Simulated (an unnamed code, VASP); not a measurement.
**Cross-check of C (Graphite) between VASP and the unnamed code**

One calculation is typed for both programs; each brings its own data sets. How far apart do they land? The structure shown comes from an earlier run, which isn't shown and may have moved the atoms alone.

Method: plane waves, with VASP 6.6.1 beside it; PBEsol, in the unnamed code.

### Step 1. The structure

Symmetry: P6_3/mmc, No. 194, hexagonal system. Conventional cell: a = 2.457 Å, b = 2.457 Å, c = 7.314 Å, α = 90.00°, β = 90.00°, γ = 120.00°. Nearest to C lie 3 C at 1.42 Å. Nearest to C lie 3 C at 1.42 Å.

### Step 2. The unnamed code: elastic constants, PBEsol, pair 1

The unnamed code runs on its default PAW (the set named soft_2) files.

Elastic constants are differences of stresses under small strains, so they test the stress and the mesh.

input.yaml reads:

```yaml
crystal:
  lattice:
    - [2.4572441358, 0.0, 0.0]
    - [-1.2286220679, 2.1280358449, 0.0]
    - [0.0, 0.0, 7.3135878059]
  atoms:
    - { symbol: C, position: [0.0, 0.0, 0.25] }
    - { symbol: C, position: [0.0, 0.0, 0.75] }
    - { symbol: C, position: [0.3333333333, 0.6666666667, 0.25] }
    - { symbol: C, position: [0.6666666667, 0.3333333333, 0.75] }
kpoints:
  mp_grid: { grid: [4, 4, 4] }
hamiltonian:
  xc: pbesol
scf:
  occupations: { method: methfessel_paxton, width: 0.25 }
output:
  forces: true
  stress: true
  eigenvalues: true
elastic:
  mode: relaxed_ion
  stencil: two_point
  amplitude: 0.01
```

Command:

```
dft run input.yaml --threads 4 --pin off --max-ram 16384MiB --backend cpu --events-out ev --progress --plain --runs-dir out
```

Numbers of over 12 decimals in the logs are rounded to 6 here.

The log of the run:

```text
Engine: dft, aarch64-unknown-linux-gnu
Pseudopotentials: kind: paw
Pseudopotential: C, paw, valence charge 4, recommended cutoff 420 eV (normal), C.paw
Functional definition: PBEsol
  exchange = pbesol_x
  correlation = pbesol_c
Crystal: 4 atoms, lattice volume = 38.244 Å³
Basis set: ecut = 420 eV, 727 PW (Γ), exchange–correlation on 36×36×100 points (8 copies of the dense FFT grid, shifted against one another)
Bands: 12, of which v1, the nominal top of the filled ones, is band 8 counted from 1 (7 counted from 0)
Symmetry: 24 space group operations
Space group: P63/mmc (ITA 194), of the structure as read, at distance tolerance 3.4e-5 Å
k-points: 12 of 64
Non-local potential: C, projectors of the file, l = 0: 2, l = 1: 2, l = 2: 1
PAW form: soft (Blöchl's): semilocal exchange-correlation on the pseudo side does not see the compensation charge
PAW frozen core: C, regenerated for the run's functional, and the local potential with it (the file was generated under x = pbe(κ = 0.804, μ = 0.219515), c = pbe(β = 0.066725))
PAW one-centre angular grid: C, 110 points (default); XC on 64 Gauss nodes
Initial density: superposition of atomic densities (neutral atoms: chi_scale 0, normalization atom), corrected by the library's trained network
Initial wavefunctions: pseudopotential atomic-orbital guess
Functional: x = pbesol(κ = 0.804, μ = 0.123457), c = pbesol(β = 0.046)
SCF iter   1: F=—  HF=-986.826565 eV  |F-HF|=—  |Δ(HF+E_count)|=         —  Δρ=3.64e-3  dr2=2.16e-3  ethr=1.77e-3  ⟨swp⟩=4.4  Hψ=773  notcnv=0
preconditioner: auto → none  [insulator: Δε(μ)=3.673 eV  Ē_g=15.551 eV  σ=0.250 eV  W_gap=1.00  n_scr=4 (ndim 8)  ℏωp=24.0 eV  f_vac=0.084  D(μ)=-0.00/eV (n_scr^D=0)  ε∞_Penn≈3.4]
SCF iter   2: F=—  HF=-986.826723 eV  |F-HF|=—  |Δ(HF+E_count)|=   1.58e-4  S|Δr|=    0.00e0  Δρ=1.73e-3  dr2=4.34e-4  ethr=1.35e-5  ⟨swp⟩=2.2  Hψ=306  notcnv=0
SCF iter   3: F=—  HF=-986.826843 eV  |F-HF|=—  |Δ(HF+E_count)|=   1.20e-4  S|Δr|=    0.00e0  Δρ=1.95e-4  dr2=1.01e-5  ethr=2.71e-6  ⟨swp⟩=2.4  Hψ=247  notcnv=0
SCF iter   4: F=—  HF=-986.826820 eV  |F-HF|=—  |Δ(HF+E_count)|=   2.27e-5  S|Δr|=    0.00e0  Δρ=7.27e-5  dr2=7.99e-7  ethr=6.30e-8  ⟨swp⟩=2.0  Hψ=224  notcnv=0
SCF iter   5: F=—  HF=-986.826816 eV  |F-HF|=—  |Δ(HF+E_count)|=   3.55e-6  S|Δr|=    0.00e0  Δρ=1.70e-5  dr2=3.44e-8  ethr=4.99e-9  ⟨swp⟩=2.8  Hψ=234  notcnv=0
SCF iter   6: F=—  HF=-986.826816 eV  |F-HF|=—  |Δ(HF+E_count)|=   7.82e-8  S|Δr|=    0.00e0  Δρ=1.98e-6  dr2=5.21e-10  ethr=2.15e-10  ⟨swp⟩=2.0  Hψ=230  notcnv=0
SCF iter   7: F=—  HF=-986.826816 eV  |F-HF|=—  |Δ(HF+E_count)|=   1.79e-9  S|Δr|=    0.00e0  Δρ=2.39e-7  dr2=8.81e-12  ethr=3.26e-12  ⟨swp⟩=2.2  Hψ=229  notcnv=0
SCF iter   8: F=—  HF=-986.826816 eV  |F-HF|=—  |Δ(HF+E_count)|=  1.81e-11  S|Δr|=    0.00e0  Δρ=2.35e-8  dr2=1.41e-13  ethr=5.51e-14 (applied; sched 1.00e-12)  ⟨swp⟩=2.0  Hψ=226  notcnv=0
SCF iter   9: F=-986.826816 eV  HF=-986.826816 eV  |F-HF|=3.41e-13  |Δ(HF+E_count)|=  2.27e-13  S|Δr|=    0.00e0  Δρ=2.61e-9  dr2=2.11e-15  ethr=1.00e-12  ⟨swp⟩=4.1  Hψ=486  notcnv=0
SCF 1 converged in 9 iterations: F = -986.826816 eV  dr2 = 2.11e-15
  greatest PAW one-centre occupation: 0.671 electrons in one spin orbital (limit 2), on the C atom at site 1 (counted from 0), in its partial waves of l = 0
Crystal: 4 atoms, lattice volume = 37.861 Å³
Symmetry: 8 space group operations
k-points: 21 of 64
Initial density: handed on by an earlier stage of this run
Initial wavefunctions: pseudopotential atomic-orbital guess (no wavefunctions were taken with the density)
iter 1 solved again at ethr=4.86e-5 eV; its pass at ethr=3.10e-3 eV (dr2=7.78e-3 eV) is discarded
[...]
preconditioner: auto → none  [insulator: Δε(μ)=3.643 eV  Ē_g=15.662 eV  σ=0.250 eV  W_gap=1.00  n_scr=4 (ndim 8)  ℏωp=24.1 eV  f_vac=0.080  D(μ)=-0.00/eV (n_scr^D=0)  ε∞_Penn≈3.4]
[...]
SCF 21 converged in 8 iterations: F = -986.826945 eV  dr2 = 2.64e-14
relax step   2: F+E_penalty+E_count = -986.82694474 eV  Δ(F+E_penalty+E_count) = -4.798e-8 eV  max|allowed force component| = 5.454e-5 eV/Å  Δτ_max = 0.0009 Å  (8 SCF iters, accepted)
[...]
SCF 22 converged in 7 iterations: F = -986.826945 eV  dr2 = 1.24e-14
relax step   3: F+E_penalty+E_count = -986.82694475 eV  Δ(F+E_penalty+E_count) = -1.525e-9 eV  max|allowed force component| = 1.777e-5 eV/Å  Δτ_max = 0.0001 Å  (7 SCF iters, accepted)
iter 1 solved again at ethr=1.00e-12 eV; its pass at ethr=3.10e-3 eV (dr2=8.95e-11 eV) is discarded
SCF iter   1: F=—  HF=-986.826966 eV  |F-HF|=—  |Δ(HF+E_count)|=         —  Δρ=7.47e-7  dr2=1.00e-10  ethr=1.00e-12  ⟨swp⟩=2.5  Hψ=2114  notcnv=0
SCF iter   2: F=—  HF=-986.826945 eV  |F-HF|=—  |Δ(HF+E_count)|=   2.13e-5  S|Δr|=    0.00e0  Δρ=4.34e-7  dr2=5.11e-11  ethr=6.27e-13 (applied; sched 1.00e-12)  ⟨swp⟩=3.9  Hψ=648  notcnv=0
SCF iter   3: F=—  HF=-986.826945 eV  |F-HF|=—  |Δ(HF+E_count)|=  1.04e-10  S|Δr|=    0.00e0  Δρ=2.61e-7  dr2=1.52e-11  ethr=3.19e-13 (applied; sched 1.00e-12)  ⟨swp⟩=2.5  Hψ=410  notcnv=0
SCF iter   4: F=—  HF=-986.826945 eV  |F-HF|=—  |Δ(HF+E_count)|=  4.58e-11  S|Δr|=    0.00e0  Δρ=1.87e-7  dr2=7.02e-12  ethr=9.48e-14 (applied; sched 1.00e-12)  ⟨swp⟩=2.0  Hψ=319  notcnv=0
SCF iter   5: F=—  HF=-986.826945 eV  |F-HF|=—  |Δ(HF+E_count)|=  3.04e-11  S|Δr|=    0.00e0  Δρ=1.23e-7  dr2=2.69e-12  ethr=4.39e-14 (applied; sched 1.00e-12)  ⟨swp⟩=2.1  Hψ=355  notcnv=0
SCF iter   6: F=—  HF=-986.826945 eV  |F-HF|=—  |Δ(HF+E_count)|=  8.64e-12  S|Δr|=    0.00e0  Δρ=1.03e-7  dr2=1.95e-12  ethr=1.68e-14 (applied; sched 1.00e-12)  ⟨swp⟩=1.2  Hψ=294  notcnv=0
SCF iter   7: F=—  HF=-986.826945 eV  |F-HF|=—  |Δ(HF+E_count)|=  6.03e-12  S|Δr|=    0.00e0  Δρ=8.47e-8  dr2=1.30e-12  ethr=1.22e-14 (applied; sched 1.00e-12)  ⟨swp⟩=1.7  Hψ=305  notcnv=0
SCF iter   8: F=—  HF=-986.826945 eV  |F-HF|=—  |Δ(HF+E_count)|=  8.98e-12  S|Δr|=    0.00e0  Δρ=4.60e-8  dr2=3.92e-13  ethr=8.11e-15 (applied; sched 1.00e-12)  ⟨swp⟩=2.8  Hψ=428  notcnv=0
SCF iter   9: F=-986.826945 eV  HF=-986.826945 eV  |F-HF|=0.00e0  |Δ(HF+E_count)|=  3.41e-12  S|Δr|=    0.00e0  Δρ=1.63e-8  dr2=4.86e-14  ethr=1.00e-12  ⟨swp⟩=2.8  Hψ=1100  notcnv=0
SCF 23 converged in 9 iterations: F = -986.826945 eV  dr2 = 4.86e-14
SCF converged after 9 iterations
Stability not checked: this state was not tested for a lower state beside it, because cold or Methfessel-Paxton smearing, or corrected tetrahedra, fill the levels in a way that the test cannot read (fill_not_monotonic; see scf.lower_state_search)
Free energy (F): -986.826816 eV
Harris-Foulkes:  -986.826816 eV  (|F-HF|=3.41e-13)
Internal energy: -986.826816 eV  (E = F + TS)
E sigma→0 (E₀):  -986.826816 eV
Fermi energy:    5.701472 eV
Step filling:    the computed levels leave a gap of 3.6718 eV = 14.7 smearing widths at the electron count; against every level under it full and every level over it empty, smearing changes F+E_penalty+E_count by +3.12e-23 meV and its σ→0 estimate by -8.24e-22 meV
--- Per-component energies (eV) ---
  E_band       = -49.511282
  E_kinetic    = 363.721691
  E_local      = -708.530413  (includes V_loc(G=0)·N_el)
  E_nonlocal   = 109.597755
  E_hartree    = 225.093999
  E_xc         = -190.350520
  E_vxc        = -236.569182  (∫ρ·V_xc dr)
  E_paw        = -382.010604  (= ΣΔE_a)
  E_vpaw       = -27.919168  (= ΣTr[D̂ρ^β])
  E_aug_tail   = 0.000034  (compensation charges beyond the density's cutoff)
  E_ewald      = -404.433161
  E_core_change = 0.084402  (= ΣΔE_core)
  E_smearing   = 0.000000  (= −TS)
  E_closure    = 0.000000  (closes the sum)
  Σ components = -986.826816   (vs F -986.826816, Δ=0.00e0)
--- Forces (eV/Å), atoms counted from 1 ---
  atom   1  C     -0.00000000     0.00000000     0.00000000
  atom   2  C      0.00000000    -0.00000000     0.00000000
  atom   3  C      0.00000000    -0.00000000     0.00000000
  atom   4  C     -0.00000000     0.00000000     0.00000000
  max |Σ_I F_I| component: 1.11e-16 eV/Å
--- Stress (GPa, compression-positive) ---
       -0.006693      -0.000000       0.000000
       -0.000000      -0.006693       0.000000
        0.000000       0.000000       0.028630
  P = ⅓ Tr σ = 0.0051 GPa (0.051 kbar)
--- Band table (eV; the first three rows and the last of 12) ---
  k-point 0: bands = [... 4 lower, 3.0768, 3.0768, 3.0840, 3.0840, 9.5244, 14.4355, 14.4355, 14.4573]
  k-point 1: bands = [... 4 lower, 3.0786, 3.0786, 3.0832, 3.0832, 10.0872, 13.4517, 14.4383, 14.4383]
  k-point 2: bands = [... 4 lower, 3.0807, 3.0807, 3.0807, 3.0807, 11.5675, 11.5675, 14.4456, 14.4456]
  k-point 11: bands = [... 4 lower, -2.9491, -2.9491, 3.2798, 3.2798, 8.9084, 8.9084, 16.0512, 16.0512]
--- Elastic constants: 3 strain directions × 2 members + reference (group order 24) ---
  dense FFT box of the reference and of every strained cell: 18×18×50
  strains applied: 11, 33, 23; error gains: componentwise 1.00 (the most a stress slope's error grows in a printed constant), spectral 1.41 (1 for all six strains in a standard setting)
  C = ∂σ_k/∂η_j (tension-positive GPa; Voigt order 11 22 33 23 13 12):
       994.657    167.468     -0.854      0.000      0.000      0.000
       167.468    994.657     -0.854     -0.000     -0.000      0.000
        -1.223     -1.223      8.112     -0.000     -0.000      0.000
         0.000      0.000      0.000      1.590     -0.000      0.000
         0.000      0.000      0.000     -0.000      1.590      0.000
         0.000     -0.000      0.000      0.000      0.000    413.595
  reference stress σ⁰ (GPa):      0.007      0.007     -0.029     -0.000     -0.000      0.000
  C* (energy form; C + prestress term) asymmetry max|C*_kj − C*_jk| = 4.042e-1 GPa — a small one proves nothing (zero by symmetry where the batch's group is 432, −43m or m−3m); a large one is finite-difference/SCF noise where every solve meets its electron count
  moduli (Voigt/Reuss/Hill, GPa): K = 258.69/7.97/133.33   G = 205.49/3.50/104.50   E = 248.56   ν = 0.189
  mechanically stable: yes (min eigenvalue of sym C = 1.59 GPa)
  strain η (Voigt 11):  stress-route row diagonal C_11 = 994.66 GPa, energy-path curvature d²(F+E_count+ΔE)/dδ²/Ω₀ = 998.27 GPa
         δ    σ_11 (GPa)             F (eV)   n_scf  n_hpsi   n_pw
    -1.000e-2     -10.2067        -986.8147216       9    5582    756   relax 6 steps, max|allowed force component| 3.18e-7 eV/Å
     1.000e-2       9.6865        -986.8152140       9    5567    768   relax 3 steps, max|allowed force component| 2.52e-5 eV/Å
  strain η (Voigt 33):  stress-route row diagonal C_33 = 8.11 GPa, energy-path curvature d²(F+E_count+ΔE)/dδ²/Ω₀ = 8.57 GPa
         δ    σ_33 (GPa)             F (eV)   n_scf  n_hpsi   n_pw
    -1.000e-2      -0.1404        -986.8268605       8    3328    752   relax 0 steps, max|allowed force component| 4.16e-16 eV/Å
     1.000e-2       0.0219        -986.8268050       7    2972    766   relax 0 steps, max|allowed force component| 4.44e-16 eV/Å
  strain η (Voigt 23):  stress-route row diagonal C_44 = 1.59 GPa, energy-path curvature d²(F+E_count+ΔE)/dδ²/Ω₀ = 1.60 GPa
         δ    σ_23 (GPa)             F (eV)   n_scf  n_hpsi   n_pw
    -1.000e-2      -0.0159        -986.8269447       9    6230    760   relax 4 steps, max|allowed force component| 3.74e-5 eV/Å
     1.000e-2       0.0159        -986.8269447       9    6323    760   relax 3 steps, max|allowed force component| 1.78e-5 eV/Å
```

Run time: 6.1 s. Hardware: 4 threads of Arm Neoverse V1, shared host; peak memory 0.29 GiB.

The column dr2 measures how far the density is from self-consistency, as an energy; F and HF (Harris–Foulkes) agree once it is small.

(Part 1 of 3 ends here.)

[Lines on the potential files, build, host, timing and source positions are cut from VASP's logs without a mark.]

[Logs are printed without paths, hosts, clocks, repeated set-up lines and the standing remarks that a program may print on its own settings, such as how far it seeks lower states.]

[Hosts, paths, dates, database ids (printed as entryN), source tags and the programs' standing remarks are cut or masked in the printed files.]

[VASP runs that did not converge can be left out without a line of their own.]
